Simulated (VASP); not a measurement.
# KLuS2 (R-3m) in VASP: single point with r2SCAN

Aim: the single point of KLuS2 with r2SCAN.

Everything below comes from runs of VASP 6.6.1. Logs are shortened: lines on timing, memory, paths and dates and some standing lists are left out, and cuts for length are marked.

## 1. The cell of the first run

It takes space group R-3m (No. 166, trigonal). The conventional cell has a = 3.959 Å, b = 3.959 Å, c = 21.929 Å, α = 90.00°, β = 90.00°, γ = 120.00°. Within 3.6 Å of Lu (site symmetry -3m) lie 6 S at 2.72 Å. Within 4.4 Å of K (site symmetry -3m) lie 6 S at 3.16 Å and 6 K at 3.96 Å and 6 Lu at 4.31 Å. S (site symmetry 3m) has 3 Lu at 2.72 Å and 3 K at 3.16 Å and 3 S at 3.72 Å within 3.8 Å.

## 2. Single point, r2SCAN

POSCAR reads:

```
KLuS2
1.0
    3.9594500000      0.0000000000      0.0000000000
   -1.9797250000      3.4289900000      0.0000000000
   -1.9797250000      1.1429970000      7.3096220000
Lu K S
1 1 2
Direct
    0.5000000000      0.5000000000      0.5000000000
    0.0000000000      0.0000000000      0.0000000000
    0.2336900000      0.7663100000      0.7010700000
    0.7663100000      0.2336900000      0.2989300000
```

INCAR.step1 reads:

```
SYSTEM = KLuS2
ALGO = Normal
EDIFF = 1E-4
ENCUT = 520
GGA = PE
ISMEAR = -1
LASPH = .TRUE.
LCHARG = .FALSE.
LREAL = .FALSE.
LWAVE = .TRUE.
NBANDS = 31
NELM = 100
PREC = Accurate
SIGMA = 0.0136
```

INCAR.step2 reads:

```
SYSTEM = KLuS2
ALGO = Normal
EDIFF = 1E-7
ENCUT = 520
ISIF = 2
ISMEAR = -1
ISTART = 1
LASPH = .TRUE.
LCHARG = .TRUE.
LELF = .TRUE.
LMIXTAU = .TRUE.
LREAL = .FALSE.
LVHAR = .TRUE.
LWAVE = .FALSE.
METAGGA = R2SCAN
NBANDS = 31
NELM = 100
PREC = Accurate
SIGMA = 0.0136
```

KPOINTS reads:

```
k-points
0
G
  8 8 8
  0 0 0
```

Potentials or basis: VASP PAW PBE potentials, release 64 (Lu, K_sv, S).

Command:

```console
$ cat potpaw_PBE.64/Lu/POTCAR potpaw_PBE.64/K_sv/POTCAR potpaw_PBE.64/S/POTCAR > POTCAR
$ cp INCAR.step1 INCAR
$ mpirun -np 1 vasp_std > vasp.out
$ cp INCAR.step2 INCAR
$ mpirun -np 1 vasp_std > vasp.out
```

OUTCAR:

```text
SYSTEM = KLuS2
   EDIFF = 1E-7
   ENCUT = 520
   ISIF = 2
   ISMEAR = -1
   ISTART = 1
   LASPH = .TRUE.
   LREAL = .FALSE.
   METAGGA = R2SCAN
   NELM = 100
   PREC = Accurate

 ion  position               nearest neighbor table
   1  0.500  0.500  0.500-   3 2.72   4 2.72   3 2.72   4 2.72   3 2.72   4 2.72
   2  0.000  0.000  0.000-   4 3.16   3 3.16   4 3.16   3 3.16   4 3.16   3 3.16
   3  0.234  0.766  0.701-   1 2.72   1 2.72   1 2.72   2 3.16   2 3.16   2 3.16
   4  0.766  0.234  0.299-   1 2.72   1 2.72   1 2.72   2 3.16   2 3.16   2 3.16

  LATTYP: Found a trigonal (rhomboedric) cell.
 ALAT       =     7.6587425717
 COS(alpha) =     0.8663632479

  Lattice vectors:

 A1 = (   0.0000000000,  -2.2859930000,   7.3096220000)
 A2 = (   1.9797250000,   1.1429970000,   7.3096220000)
 A3 = (  -1.9797250000,   1.1429970000,   7.3096220000)

Analysis of symmetry for initial positions (statically):
=====================================================================
 Subroutine PRICEL returns:
 Original cell was already a primitive cell.

 Routine SETGRP: Setting up the symmetry group for a
 trigonal (rhombohedral) supercell.

 Subroutine GETGRP returns: Found 12 space group operations
 (whereof 12 operations were pure point group operations)
 out of a pool of 12 trial point group operations.

The static configuration has the point symmetry D_3d.

Analysis of symmetry for dynamics (positions and initial velocities):
=====================================================================
 Subroutine PRICEL returns:
 Original cell was already a primitive cell.

 Routine SETGRP: Setting up the symmetry group for a
 trigonal (rhombohedral) supercell.

 Subroutine GETGRP returns: Found 12 space group operations
 (whereof 12 operations were pure point group operations)
 out of a pool of 12 trial point group operations.

The dynamic configuration has the point symmetry D_3d.

 Subroutine INISYM returns: Found 12 space group operations
 (whereof 12 operations are pure point group operations),
 and found     1 'primitive' translations

----------------------------------------------------------------------------------------

                                     Primitive cell

  volume of cell :      99.2421

  direct lattice vectors                    reciprocal lattice vectors
     3.959450000  0.000000000  0.000000000     0.252560330  0.145815532  0.045601987
    -1.979725000  3.428990000  0.000000000     0.000000000  0.291631063 -0.045602007
    -1.979725000  1.142997000  7.309622000     0.000000000  0.000000000  0.136805980

  length of vectors
     3.959450000  3.959454949  7.658741868     0.295175255  0.295174898  0.136805980

  position of ions in fractional coordinates (direct lattice)
     0.500000000  0.500000000  0.500000000
     0.000000000  0.000000000  0.000000000
     0.233690000  0.766310000  0.701070000
     0.766310000  0.233690000  0.298930000

  ion indices of the primitive-cell ions
   primitive index   ion index
                 1           1
                 2           2
                 3           3
                 4           4

----------------------------------------------------------------------------------------

 KPOINTS: k-points

Automatic generation of k-mesh.
 Grid dimensions read from file:
 generate k-points for:    8    8    8

 Generating k-lattice:

  Cartesian coordinates                     Fractional coordinates (reciprocal lattice)
     0.031570041  0.018226941  0.005700248     0.125000000  0.000000000  0.000000000
     0.000000000  0.036453883 -0.005700251     0.000000000  0.125000000  0.000000000
     0.000000000  0.000000000  0.017100747     0.000000000  0.000000000  0.125000000

  Length of vectors
     0.036896907  0.036896862  0.017100747

  Shift w.r.t. Gamma in fractional coordinates (k-lattice)
     0.000000000  0.000000000  0.000000000

 Subroutine IBZKPT returns following result:
 ===========================================

 Found     65 irreducible k-points:

 Following reciprocal coordinates:
            Coordinates               Weight
  0.000000  0.000000  0.000000      1.000000
  0.125000 -0.000000 -0.000000      6.000000
  0.250000 -0.000000 -0.000000      6.000000
  0.375000 -0.000000  0.000000      6.000000
  0.500000 -0.000000 -0.000000      3.000000
  0.125000  0.125000 -0.000000      6.000000
[... 16 lines left out ...]
  0.125000 -0.000000  0.125000      6.000000
  0.250000 -0.000000  0.125000      6.000000
 [... further k-points ...]
   k-points           NKPTS =     65   k-points in BZ     NKDIM =     65   number of bands    NBANDS=     31
   number of dos      NEDOS =    301   number of ions     NIONS =      4
   total plane-waves  NPLWV =  54000
   dimension x,y,z NGX =    30 NGY =   30 NGZ =   60
   dimension x,y,z NGXF=    60 NGYF=   60 NGZF=  120
   ions per type =               1   1   2
   NGX,Y,Z   is equivalent  to a cutoff of  12.60, 12.60, 13.02 a.u.
   NGXF,Y,Z  is equivalent  to a cutoff of  25.19, 25.19, 26.05 a.u.
 SYSTEM =  KLuS2
   PREC   = accura    normal or accurate (medium, high low for compatibility)
   ISTART =      1    job   : 0-new  1-cont  2-samecut
   ICHARG =      0    charge: 1-file 2-atom 10-const
   ISPIN  =      1    spin polarized calculation?
   LNONCOLLINEAR =      F non collinear calculations
   LSORBIT =      F    spin-orbit coupling
   LASPH  =      T    aspherical Exc in radial PAW
   ENCUT  =  520.0 eV  38.22 Ry    6.18 a.u.   7.36  7.36 14.24*2*pi/ulx,y,z
   NELM   =    100;   NELMIN=  2; NELMDL=  0     # of ELM steps
   EDIFF  = 0.1E-06   stopping-criterion for ELM
   LREAL  =      F    real-space projection
   EDIFFG = 0.1E-05   stopping-criterion for IOM
   NSW    =      0    number of steps for IOM
   IBRION =     -1    ionic relax: 0-MD 1-quasi-New 2-CG
   NFREE  =      0    steps in history (QN), initial steepest desc. (CG)
   ISIF   =      2    stress and relaxation
   ISYM   =      2    0-nonsym 1-usesym 2-fastsym
   POTIM  = 0.5000    time-step for ionic-motion
   TEBEG  =    0.0;   TEEND  =   0.0 temperature during run
   PSTRESS=    0.0 pullay stress
   NELECT =      46.0000    total number of electrons
   NUPDOWN=      -1.0000    fix difference up-down
   EMIN   =  10.00;   EMAX   =-10.00  energy-range for DOS
   EFERMI =   0.00;   METHOD = LEGACY
   ISMEAR =    -1;   SIGMA  =   0.01  broadening in eV -4-tet -1-fermi 0-gaus
   EFERMI_NEDOS =   21; number of points for ismear=-14 and -15
   IALGO  =     38    algorithm
   IMIX   =      4    mixing-type and parameters
     AMIX     =   0.40;   BMIX     =  1.00
     AMIX_MAG =   1.60;   BMIX_MAG =  1.00
  volume/ion in A,a.u.               =      24.81       167.43
  Fermi-wavevector in a.u.,A,eV,Ry     =   1.266958  2.394203 21.839824  1.605182
  Thomas-Fermi vector in A             =   2.400131
   LORBIT       =      0    0 simple, 1 ext, 2 COOP (PROOUT), +10 PAW based schemes
   METAGGA = R2SCAN    functional components
   LHFCALC =     F    Hartree Fock is set to
   AEXX    =    0.0000 exact exchange contribution
   IVDW    =     0    specifies the selected vdW correction
   LEPSILON=     F    determine dielectric tensor
   LRPA    =     F    only Hartree local field effects (RPA)
 non-spin polarized calculation
  energy-cutoff  :      520.00
  volume of cell :       99.24
 maximum number of plane-waves:      2700
 NGX is ok and might be reduce to    30
   NGX = 15   NGY = 15   NGZ = 29

 number of electron      46.0000001 magnetization

 Free energy of the ion-electron system (eV)
  ---------------------------------------------------
  ext. energy  EPLUGINS =         0.00000000
  ---------------------------------------------------
  free energy    TOTEN  =       -68.64417667 eV

  energy without entropy =      -68.64417667  energy(sigma->0) =      -68.64417667

 E-fermi :   1.8101     XC(G=0):  -9.8283

 val. band max:        1.4391860423   @ k =   0.0000   0.0000   0.0000
 cond. band min:       4.1461481824   @ k =   0.5000   0.5000  -0.0000
 fundamental gap:      2.7069621400
 Fermi energy:         1.8101395167

 k-point     1 :       0.0000    0.0000    0.0000
  band No.  band energies     occupation
      1     -55.1678      2.00000
      2     -28.8268      2.00000
      3     -25.2276      2.00000
      4     -25.1180      2.00000
      5     -25.1180      2.00000
      6     -11.7677      2.00000
[... 23 lines left out ...]
     30       7.6522      0.00000
     31       8.9121      0.00000

 k-point     2 :       0.1250   -0.0000   -0.0000
  band No.  band energies     occupation
      1     -55.1673      2.00000
      2     -28.8230      2.00000
      3     -25.2236      2.00000
      4     -25.1366      2.00000
      5     -25.1220      2.00000
      6     -11.7388      2.00000
[... 23 lines left out ...]
     30       8.4936      0.00000
     31       8.9703      0.00000

 k-point     3 :       0.2500   -0.0000   -0.0000
  band No.  band energies     occupation
      1     -55.1662      2.00000
      2     -28.8137      2.00000
      3     -25.2142      2.00000
      4     -25.1808      2.00000
      5     -25.1316      2.00000
      6     -11.7131      2.00000
[... 23 lines left out ...]
     30       8.0526      0.00000
     31       9.3548      0.00000

 k-point     4 :       0.3750   -0.0000    0.0000
  band No.  band energies     occupation
      1     -55.1651      2.00000
      2     -28.8045      2.00000
      3     -25.2262      2.00000
      4     -25.2029      2.00000
      5     -25.1413      2.00000
      6     -11.8351      2.00000
[... 635 lines left out ...]
     30       7.7234      0.00000
     31       8.9199      0.00000

 k-point    23 :       0.1250   -0.0000    0.1250
  band No.  band energies     occupation
      1     -55.1673      2.00000
      2     -28.8230      2.00000
      3     -25.2236      2.00000
      4     -25.1366      2.00000
      5     -25.1220      2.00000
      6     -11.7619      2.00000
[... 23 lines left out ...]
     30       8.7457      0.00000
     31       8.9023      0.00000

 k-point    24 :       0.2500   -0.0000    0.1250
  band No.  band energies     occupation
      1     -55.1662      2.00000
      2     -28.8137      2.00000
      3     -25.2141      2.00000
      4     -25.1808      2.00000
      5     -25.1316      2.00000
      6     -11.7065      2.00000
[... 23 lines left out ...]
     30       8.2461      0.00000
     31       9.0083      0.00000

 [... further k-points ...]

------------------------ aborting loop because EDIFF is reached ----------------------------------------

  FORCE on cell =-STRESS in cart. coord.  units (eV):
  Direction    XX          YY          ZZ          XY          YZ          ZX
  --------------------------------------------------------------------------------------
  -------------------------------------------------------------------------------------
  Total       -0.2210470     -0.2210477     -0.2541979     -0.0000000     -0.0000000      0.0000000
  in kB       -3.5686105     -3.5686224     -4.1038032     -0.0000000     -0.0000002      0.0000000
  external PRESSURE =      -3.7470120 kB  Pullay stress =       0.0000000 kB

 VOLUME and BASIS-vectors are now :
 -----------------------------------------------------------------------------
  energy-cutoff  :      520.00
  volume of cell :       99.24
      direct lattice vectors                 reciprocal lattice vectors
     3.959450000  0.000000000  0.000000000     0.252560330  0.145815532  0.045601987
    -1.979725000  3.428990000  0.000000000     0.000000000  0.291631063 -0.045602007
    -1.979725000  1.142997000  7.309622000     0.000000000  0.000000000  0.136805980

 POSITION                                       TOTAL-FORCE (eV/Angst)
 -----------------------------------------------------------------------------------
      0.00000      2.28599      3.65481         0.000000     -0.000000      0.000000
      0.00000      0.00000      0.00000         0.000000     -0.000000      0.000000
     -1.97972      3.42899      5.12456         0.000000     -0.000000     -0.118180
      1.97972      1.14300      2.18507        -0.000000      0.000000      0.118180
 -----------------------------------------------------------------------------------
    total drift:                               -0.000000      0.000000      0.000000

  FREE ENERGIE OF THE ION-ELECTRON SYSTEM (eV)
  ---------------------------------------------------
  free  energy   TOTEN  =       -68.6441766695 eV

  energy  without entropy=      -68.6441766695  energy(sigma->0) =      -68.64417667
```

Run time: 7.6 min. Hardware: 1 thread of Intel Xeon 6975P-C (Granite Rapids), shared host; peak memory 0.38 GiB.

What came out:

| Property | Result |
| --- | --- |
| Free energy | -68.6442 eV |
| Pressure | -0.4 GPa |
| Largest force | 0.118 eV/Å |
| Band gap on the k mesh | 2.71 eV (least direct gap 3.56 eV) |

Forces on the atoms (eV/Å):
```
Lu   0.000  0.000  0.000
K    0.000  0.000  0.000
S    0.000  0.000 -0.118
S    0.000  0.000  0.118
```

Levels at points of the mesh, in eV from the valence-band top:
```
           k point  band 20  band 21  band 22  band 23  band 24  band 25  band 26  band 27
(0.00, 0.00, 0.00)    -1.70    -0.32     0.00     0.00     4.12     4.18     4.18     4.35
(0.50, 0.00, 0.00)    -1.55    -1.50    -1.26    -0.94     3.17     5.29     5.85     6.25
(0.50, 0.50, 0.00)    -1.63    -1.57    -0.92    -0.85     2.71     5.52     5.93     6.18
(0.00, 0.00, 0.50)    -1.65    -1.13    -0.11    -0.11     4.25     4.25     4.30     5.26
```

Caveat: the PAW data sets were made with another functional, which shifts forces and pressure a little; spin-orbit coupling is left out, which moves the levels of the heavy elements.
